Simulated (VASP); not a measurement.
For cubic RbF (rock salt), PBEsol GGA, VASP's PBE PAW potentials (set 64) (VASP 6.6.1) gives ε∞ = 2.14, a static ε₀ = 6.75 and a transverse optical mode at 152 cm⁻¹.

Estimate the longitudinal optical frequency at Γ.

By the Lyddane-Sachs-Teller relation, ω_LO = ω_TO √(ε₀/ε∞) = 152 × √(6.75/2.14) = 270 cm⁻¹.

Measured: ε∞ 1.93 at 297 K (computed value off by +11.0 %), as given by H. H. Li, Journal of Physical and Chemical Reference Data (1976), doi:10.1063/1.555536 [long-wavelength limit of the electronic terms of a dispersion formula fitted to measured refractive indices over 0.15-25.0 um; lattice terms left out].

The compound is RbF in the rock salt structure. It was relaxed first.
